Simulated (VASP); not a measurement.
# YIr2 (Fd-3m) in VASP: single point with r2SCAN+U

Aim: the single point of YIr2 with r2SCAN+U.

All numbers are computed with VASP 6.6.1; they aren't measurements. Logs are shortened: lines on timing, memory, paths and dates and some standing lists are left out, and cuts for length are marked.

## 1. The cell of the first run

It takes space group Fd-3m (No. 227, cubic). Conventional cell: a = 7.520 Å, b = 7.520 Å, c = 7.520 Å, α = 90.00°, β = 90.00°, γ = 90.00°. Y (site symmetry -43m) has 12 Ir at 3.12 Å and 4 Y at 3.26 Å within 4.1 Å. Ir (site symmetry -3m) has 6 Ir at 2.66 Å and 6 Y at 3.12 Å within 3.5 Å.

## 2. Single point, r2SCAN+U

POSCAR

```
YIr2
1.0
    0.0000000000      3.7598898468      3.7598898468
    3.7598898468      0.0000000000      3.7598898468
    3.7598898468      3.7598898468      0.0000000000
Y Ir
2 4
Direct
    0.0000000000      0.0000000000      0.0000000000
    0.2500000000      0.2500000000      0.2500000000
    0.6250000000      0.6250000000      0.6250000000
    0.1250000000      0.6250000000      0.6250000000
    0.6250000000      0.6250000000      0.1250000000
    0.6250000000      0.1250000000      0.6250000000
```

INCAR.step1

```
SYSTEM = YIr2
PREC     = Accurate       ! precision mode
ENCUT    = 520            ! plane-wave cutoff, eV
ISMEAR   = 1              ! smearing method
SIGMA    = 0.0281         ! smearing width, eV
LREAL    = .FALSE.        ! projectors in reciprocal space
LASPH    = .TRUE.         ! aspherical terms in the spheres
NELM     = 150            ! most SCF steps
LMAXMIX  = 4              ! l up to which the mixer works
LDAU     = .TRUE.         ! DFT+U
LDAUTYPE = 2            
LDAUL    = -1 2           ! shell
LDAUU    = 0 1.57         ! U, eV
LDAUJ    = 0 0          
NBANDS   = 38             ! bands
GGA      = PE             ! functional
ALGO     = Normal         ! electronic algorithm
EDIFF    = 1E-4           ! SCF threshold, eV
LWAVE    = .TRUE.         ! write WAVECAR
LCHARG   = .FALSE.        ! write CHGCAR
```

INCAR.step2

```
SYSTEM = YIr2
PREC     = Accurate       ! precision mode
ENCUT    = 520            ! plane-wave cutoff, eV
EDIFF    = 1E-7           ! SCF threshold, eV
ISMEAR   = 1              ! smearing method
SIGMA    = 0.0281         ! smearing width, eV
LREAL    = .FALSE.        ! projectors in reciprocal space
LASPH    = .TRUE.         ! aspherical terms in the spheres
NELM     = 150            ! most SCF steps
ALGO     = Normal         ! electronic algorithm
ISIF     = 2              ! what is computed and relaxed
LWAVE    = .FALSE.        ! write WAVECAR
LCHARG   = .FALSE.        ! write CHGCAR
LMAXMIX  = 4              ! l up to which the mixer works
LDAU     = .TRUE.         ! DFT+U
LDAUTYPE = 2            
LDAUL    = -1 2           ! shell
LDAUU    = 0 1.57         ! U, eV
LDAUJ    = 0 0          
LDAUPRINT= 1            
METAGGA  = R2SCAN         ! meta-GGA
LMIXTAU  = .TRUE.       
NBANDS   = 38             ! bands
ISTART   = 1
```

KPOINTS

```
regular mesh
0
G
  6 6 6
  0 0 0
```

Potentials or basis: VASP PAW PBE potentials, release 64 (Y_sv, Ir).

The run is started by

```console
$ cat potpaw_PBE.64/Y_sv/POTCAR potpaw_PBE.64/Ir/POTCAR > POTCAR
$ cp INCAR.step1 INCAR
$ mpirun -np 1 vasp_std > vasp.out
$ cp INCAR.step2 INCAR
$ mpirun -np 1 vasp_std > vasp.out
```

OUTCAR:

```text
SYSTEM = YIr2
   PREC = Accurate
   ENCUT = 520
   EDIFF = 1E-7
   ISMEAR = 1
   LREAL = .FALSE.
   LASPH = .TRUE.
   NELM = 150
   ISIF = 2
   METAGGA = R2SCAN
   ISTART = 1

 ion  position               nearest neighbor table
   1  0.000  0.000  0.000-   6 3.12   4 3.12   3 3.12   5 3.12   5 3.12   5 3.12   3 3.12   4 3.12
                             6 3.12   4 3.12   3 3.12   6 3.12   2 3.26   2 3.26   2 3.26   2 3.26
   2  0.250  0.250  0.250-   5 3.12   3 3.12   4 3.12   6 3.12   4 3.12   6 3.12   3 3.12   6 3.12
                             5 3.12   3 3.12   5 3.12   4 3.12   1 3.26   1 3.26   1 3.26   1 3.26
   3  0.625  0.625  0.625-   4 2.66   5 2.66   6 2.66   5 2.66   6 2.66   4 2.66   1 3.12   2 3.12
                             1 3.12   2 3.12   1 3.12   2 3.12
   4  0.125  0.625  0.625-   3 2.66   5 2.66   6 2.66   3 2.66   5 2.66   6 2.66   2 3.12   1 3.12
                             2 3.12   1 3.12   1 3.12   2 3.12
   5  0.625  0.625  0.125-   3 2.66   3 2.66   4 2.66   6 2.66   6 2.66   4 2.66   1 3.12   2 3.12
                             1 3.12   2 3.12   1 3.12   2 3.12
   6  0.625  0.125  0.625-   3 2.66   5 2.66   3 2.66   4 2.66   5 2.66   4 2.66   1 3.12   2 3.12
                             2 3.12   1 3.12   1 3.12   2 3.12

  LATTYP: Found a face centered cubic cell.
 ALAT       =     7.5197796936

  Lattice vectors:

 A1 = (   0.0000000000,   3.7598898468,   3.7598898468)
 A2 = (   3.7598898468,   0.0000000000,   3.7598898468)
 A3 = (   3.7598898468,   3.7598898468,   0.0000000000)

Analysis of symmetry for initial positions (statically):
=====================================================================
 Subroutine PRICEL returns:
 Original cell was already a primitive cell.

 Routine SETGRP: Setting up the symmetry group for a
 face centered cubic supercell.

 Subroutine GETGRP returns: Found 48 space group operations
 (whereof 24 operations were pure point group operations)
 out of a pool of 48 trial point group operations.

The static configuration has the point symmetry T_d .
 The point group associated with its full space group is O_h .

Analysis of symmetry for dynamics (positions and initial velocities):
=====================================================================
 Subroutine PRICEL returns:
 Original cell was already a primitive cell.

 Routine SETGRP: Setting up the symmetry group for a
 face centered cubic supercell.

 Subroutine GETGRP returns: Found 48 space group operations
 (whereof 24 operations were pure point group operations)
 out of a pool of 48 trial point group operations.

The dynamic configuration has the point symmetry T_d .
 The point group associated with its full space group is O_h .

 Subroutine INISYM returns: Found 48 space group operations
 (whereof 24 operations are pure point group operations),
 and found     1 'primitive' translations

----------------------------------------------------------------------------------------

                                     Primitive cell

  volume of cell :     106.3054

  direct lattice vectors                    reciprocal lattice vectors
     0.000000000  3.759889847  3.759889847    -0.132982619  0.132982619  0.132982619
     3.759889847  0.000000000  3.759889847     0.132982619 -0.132982619  0.132982619
     3.759889847  3.759889847  0.000000000     0.132982619  0.132982619 -0.132982619

  length of vectors
     5.317287214  5.317287214  5.317287214     0.230332653  0.230332653  0.230332653

  position of ions in fractional coordinates (direct lattice)
     0.000000000  0.000000000  0.000000000
     0.250000000  0.250000000  0.250000000
     0.625000000  0.625000000  0.625000000
     0.125000000  0.625000000  0.625000000
     0.625000000  0.625000000  0.125000000
     0.625000000  0.125000000  0.625000000

  ion indices of the primitive-cell ions
   primitive index   ion index
                 1           1
[... 52 lines left out ...]
   total plane-waves  NPLWV =  64000
   dimension x,y,z NGX =    40 NGY =   40 NGZ =   40
   dimension x,y,z NGXF=    80 NGYF=   80 NGZF=   80
   ions per type =               2   4
   NGX,Y,Z   is equivalent  to a cutoff of  12.51, 12.51, 12.51 a.u.
   NGXF,Y,Z  is equivalent  to a cutoff of  25.01, 25.01, 25.01 a.u.
 SYSTEM =  YIr2
   PREC   = accura    normal or accurate (medium, high low for compatibility)
   ISTART =      1    job   : 0-new  1-cont  2-samecut
   ICHARG =      0    charge: 1-file 2-atom 10-const
   ISPIN  =      1    spin polarized calculation?
   LNONCOLLINEAR =      F non collinear calculations
   LSORBIT =      F    spin-orbit coupling
   LASPH  =      T    aspherical Exc in radial PAW
   ENCUT  =  520.0 eV  38.22 Ry    6.18 a.u.   9.89  9.89  9.89*2*pi/ulx,y,z
   NELM   =    150;   NELMIN=  2; NELMDL=  0     # of ELM steps
   EDIFF  = 0.1E-06   stopping-criterion for ELM
   LREAL  =      F    real-space projection
   EDIFFG = 0.1E-05   stopping-criterion for IOM
   NSW    =      0    number of steps for IOM
   IBRION =     -1    ionic relax: 0-MD 1-quasi-New 2-CG
   NFREE  =      0    steps in history (QN), initial steepest desc. (CG)
   ISIF   =      2    stress and relaxation
   ISYM   =      2    0-nonsym 1-usesym 2-fastsym
   POTIM  = 0.5000    time-step for ionic-motion
   TEBEG  =    0.0;   TEEND  =   0.0 temperature during run
   PSTRESS=    0.0 pullay stress
   NELECT =      58.0000    total number of electrons
   NUPDOWN=      -1.0000    fix difference up-down
   EMIN   =  10.00;   EMAX   =-10.00  energy-range for DOS
   EFERMI =   0.00;   METHOD = LEGACY
   ISMEAR =     1;   SIGMA  =   0.03  broadening in eV -4-tet -1-fermi 0-gaus
   EFERMI_NEDOS =   21; number of points for ismear=-14 and -15
   IALGO  =     38    algorithm
   IMIX   =      4    mixing-type and parameters
     AMIX     =   0.40;   BMIX     =  1.00
     AMIX_MAG =   1.60;   BMIX_MAG =  1.00
  volume/ion in A,a.u.               =      17.72       119.56
  Fermi-wavevector in a.u.,A,eV,Ry     =   1.337722  2.527927 24.347610  1.789499
  Thomas-Fermi vector in A             =   2.466248
   LORBIT       =      0    0 simple, 1 ext, 2 COOP (PROOUT), +10 PAW based schemes
 LDA+U is selected, type is set to LDAUTYPE =  2
   angular momentum for each species LDAUL =    -1    2
   U (eV)           for each species LDAUU =   0.0  1.6
   J (eV)           for each species LDAUJ =   0.0  0.0
   METAGGA = R2SCAN    functional components
   LHFCALC =     F    Hartree Fock is set to
   AEXX    =    0.0000 exact exchange contribution
   IVDW    =     0    specifies the selected vdW correction
   LEPSILON=     F    determine dielectric tensor
   LRPA    =     F    only Hartree local field effects (RPA)
 non-spin polarized calculation
 Methfessel and Paxton  Order N= 1 SIGMA  =   0.03
  energy-cutoff  :      520.00
  volume of cell :      106.31
 maximum number of plane-waves:      2884
   NGX = 19   NGY = 19   NGZ = 19

atom =   3  type =  2  l = 2

 onsite density matrix

spin component  1
[... 116 lines left out ...]
  o =  0.6796  v =  0.3277 -0.6856  0.2592 -0.3579 -0.4766  0.0000  0.0000  0.0000  0.0000  0.0000      0.0000  0.0000  0.0000  0.0000  0.0000  0.0000  0.0000  0.0000  0.0000  0.0000
  o =  0.6796  v =  0.0000  0.0000  0.0000  0.0000  0.0000  0.3277 -0.6856  0.2592 -0.3579 -0.4766      0.0000  0.0000  0.0000  0.0000  0.0000  0.0000  0.0000  0.0000  0.0000  0.0000
  o =  0.6796  v =  0.0000  0.0000  0.0000  0.0000  0.0000 -0.6025  0.0174 -0.4766 -0.5851 -0.2592      0.0000  0.0000  0.0000  0.0000  0.0000  0.0000  0.0000  0.0000  0.0000  0.0000
  o =  0.6796  v = -0.6025  0.0174 -0.4766 -0.5851 -0.2592  0.0000  0.0000  0.0000  0.0000  0.0000      0.0000  0.0000  0.0000  0.0000  0.0000  0.0000  0.0000  0.0000  0.0000  0.0000
  o =  0.7211  v = -0.5774 -0.5774 -0.0000  0.5774  0.0000  0.0000  0.0000  0.0000  0.0000  0.0000      0.0000  0.0000  0.0000  0.0000  0.0000  0.0000  0.0000  0.0000  0.0000  0.0000
  o =  0.7211  v =  0.0000  0.0000  0.0000  0.0000  0.0000 -0.5774 -0.5774 -0.0000  0.5774  0.0000      0.0000  0.0000  0.0000  0.0000  0.0000  0.0000  0.0000  0.0000  0.0000  0.0000
  o =  0.7709  v = -0.0692  0.4135  0.1312  0.3444 -0.8297  0.0000  0.0000  0.0000  0.0000  0.0000      0.0000  0.0000  0.0000  0.0000  0.0000  0.0000  0.0000  0.0000  0.0000  0.0000
  o =  0.7709  v =  0.0000  0.0000  0.0000  0.0000  0.0000 -0.0692  0.4135  0.1312  0.3444 -0.8297      0.0000  0.0000  0.0000  0.0000  0.0000  0.0000  0.0000  0.0000  0.0000  0.0000
  o =  0.7709  v =  0.0000  0.0000  0.0000  0.0000  0.0000  0.4376 -0.1589 -0.8297  0.2787 -0.1312      0.0000  0.0000  0.0000  0.0000  0.0000  0.0000  0.0000  0.0000  0.0000  0.0000
  o =  0.7709  v =  0.4376 -0.1589 -0.8297  0.2787 -0.1312  0.0000  0.0000  0.0000  0.0000  0.0000      0.0000  0.0000  0.0000  0.0000  0.0000  0.0000  0.0000  0.0000  0.0000  0.0000

 number of electron      58.0000001 magnetization

 Free energy of the ion-electron system (eV)
  ---------------------------------------------------
  ext. energy  EPLUGINS =         0.00000000
  ---------------------------------------------------
  free energy    TOTEN  =      -249.08540405 eV

  energy without entropy =     -249.08595931  energy(sigma->0) =     -249.08558914

 E-fermi :   7.0819     XC(G=0): -13.3866

 val. band max:        7.0503521967   @ k =   0.3333   0.1667   0.0000
 cond. band min:       7.0907813741   @ k =  -0.1667   0.1667   0.0000
 fundamental gap:      0.0404291774
 Fermi energy:         7.0818681658

 k-point     1 :       0.0000    0.0000    0.0000
  band No.  band energies     occupation
      1     -36.8656      2.00000
      2     -36.7233      2.00000
      3     -16.4002      2.00000
      4     -16.4002      2.00000
      5     -16.4002      2.00000
      6     -16.0222      2.00000
[... 645 lines left out ...]
     37      11.2532      0.00000
     38      11.2532      0.00000

------------------------ aborting loop because EDIFF is reached ----------------------------------------

  FORCE on cell =-STRESS in cart. coord.  units (eV):
  Direction    XX          YY          ZZ          XY          YZ          ZX
  --------------------------------------------------------------------------------------
  -------------------------------------------------------------------------------------
  Total       -0.1029431     -0.1029431     -0.1029431      0.0000000      0.0000000     -0.0000000
  in kB       -1.5515020     -1.5515020     -1.5515020      0.0000000      0.0000000     -0.0000000
  external PRESSURE =      -1.5515020 kB  Pullay stress =       0.0000000 kB

 VOLUME and BASIS-vectors are now :
 -----------------------------------------------------------------------------
  energy-cutoff  :      520.00
  volume of cell :      106.31
      direct lattice vectors                 reciprocal lattice vectors
     0.000000000  3.759889847  3.759889847    -0.132982619  0.132982619  0.132982619
     3.759889847  0.000000000  3.759889847     0.132982619 -0.132982619  0.132982619
     3.759889847  3.759889847  0.000000000     0.132982619  0.132982619 -0.132982619

 POSITION                                       TOTAL-FORCE (eV/Angst)
 -----------------------------------------------------------------------------------
      0.00000      0.00000      0.00000         0.000000      0.000000      0.000000
      1.87994      1.87994      1.87994        -0.000000     -0.000000     -0.000000
      4.69986      4.69986      4.69986         0.000000      0.000000      0.000000
      4.69986      2.81992      2.81992         0.000000      0.000000      0.000000
      2.81992      2.81992      4.69986         0.000000      0.000000      0.000000
      2.81992      4.69986      2.81992         0.000000      0.000000      0.000000
 -----------------------------------------------------------------------------------
    total drift:                                0.000000      0.000000      0.000000

  FREE ENERGIE OF THE ION-ELECTRON SYSTEM (eV)
  ---------------------------------------------------
  free  energy   TOTEN  =      -249.0854040528 eV

  energy  without entropy=     -249.0859593076  energy(sigma->0) =     -249.08558914
```

Wall time 12 min (1 thread of Intel Xeon 8259CL, shared host); peak memory 0.3 GiB.

Results:

| Quantity | Value |
| --- | --- |
| Free energy | -249.0854 eV |
| Pressure | -0.2 GPa |
| Band gap on the k mesh | zero (bands 29 and 30 overlap by 0.70 eV) |

Eigenvalues of the final occupation matrices:
```
    site  spin  trace               eigenvalues
site 3 d     1   3.62  0.68 0.68 0.72 0.77 0.77
site 3 d     2   3.62  0.68 0.68 0.72 0.77 0.77
site 4 d     1   3.62  0.68 0.68 0.72 0.77 0.77
site 4 d     2   3.62  0.68 0.68 0.72 0.77 0.77
site 5 d     1   3.62  0.68 0.68 0.72 0.77 0.77
site 5 d     2   3.62  0.68 0.68 0.72 0.77 0.77
site 6 d     1   3.62  0.68 0.68 0.72 0.77 0.77
site 6 d     2   3.62  0.68 0.68 0.72 0.77 0.77
```

Caveat: the PAW data sets were made with another functional, which shifts forces and pressure a little; spin-orbit coupling is left out, which moves the levels of the heavy elements; U without spin polarisation on a metal has little footing; the U is typed as a test and isn't derived for this compound.
